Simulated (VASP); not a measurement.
## Titanium: pressure against volume, fitted and tested on a withheld row

System: Titanium, 1 Ti in the cell, space group Im-3m. From the study “Titanium under strain”.

Method: PBEsol; plane waves and PAW (Ti_sv) (VASP 6.6.1). Settings shared by all rows: PAW datasets (Ti_sv), PAW release PBE 64, 16×16×16 k-mesh, ENCUT 400 eV, ISMEAR -1, SIGMA 0.05 eV.

Each row is one run; the cell is scaled evenly and the fractional positions agree within 0.0002.

The table, with one value held back:

```csv
volume (Å³/atom),pressure (GPa)
16.262,0.88
16.969,-3.75
17.676,-7.59
18.383,?
19.09,-13.37
```

Q: Fit the rows given and predict the pressure at volume = 18.383 Å³/atom.

**Law.** The bulk modulus is B = −dP/d ln V, and it changes with volume, so the pressure is fitted as a parabola in u = ln(V/17.676). In symbols, P = c0 + c1 u + c2 u², with pressure in GPa.

**Fit.** Least squares on 4 rows gives c0 = -7.5988, c1 = -87.774 and c2 = 166.355.

```csv
volume (Å³/atom),u,computed,fit,computed − fit
16.262,-0.083377,0.88,0.876,0.004
16.969,-0.04082,-3.75,-3.739,-0.011
17.676,0,-7.59,-7.599,0.009
19.09,0.076957,-13.37,-13.368,-0.002
```

At V = 17.676, where u = 0, the slope gives B = −dP/d ln V = 87.8 GPa. The fit crosses zero pressure at u = -0.0757, V = 16.39 Å³/atom.

**Prediction.** At volume = 18.383 Å³/atom, u = 0.039219, so the law predicts -10.785 GPa. The computed value is -10.75 GPa, 0.035 above the prediction (0.3 % of it). The row lies between fitted rows, so this is an interpolation.

Wall times in the study that this comes from, which may hold more runs than are used here (VASP, SCF and bands, PBEsol, Ti, 1 atom, k-mesh 16×16×16, cutoff 400 eV): 5 runs, 14 to 19 s each, on 2 MPI ranks of AMD EPYC 7R43 (Zen 3), shared host.

[Lines on the potential files, build, host, timing and source positions are cut from VASP's logs without a mark.]

[Logs are printed without paths, hosts, clocks, repeated set-up lines and the standing remarks that a program may print on its own settings, such as how far it seeks lower states.]

[Hosts, paths, dates, database ids (printed as entryN), source tags and the programs' standing remarks are cut or masked in the printed files.]

[A measured line is paired with the nearest computed mode of its activity, which favours agreement.]

[In band tables of VASP the shares of atoms and orbitals are scaled to a sum of 1 inside the atoms' spheres.]
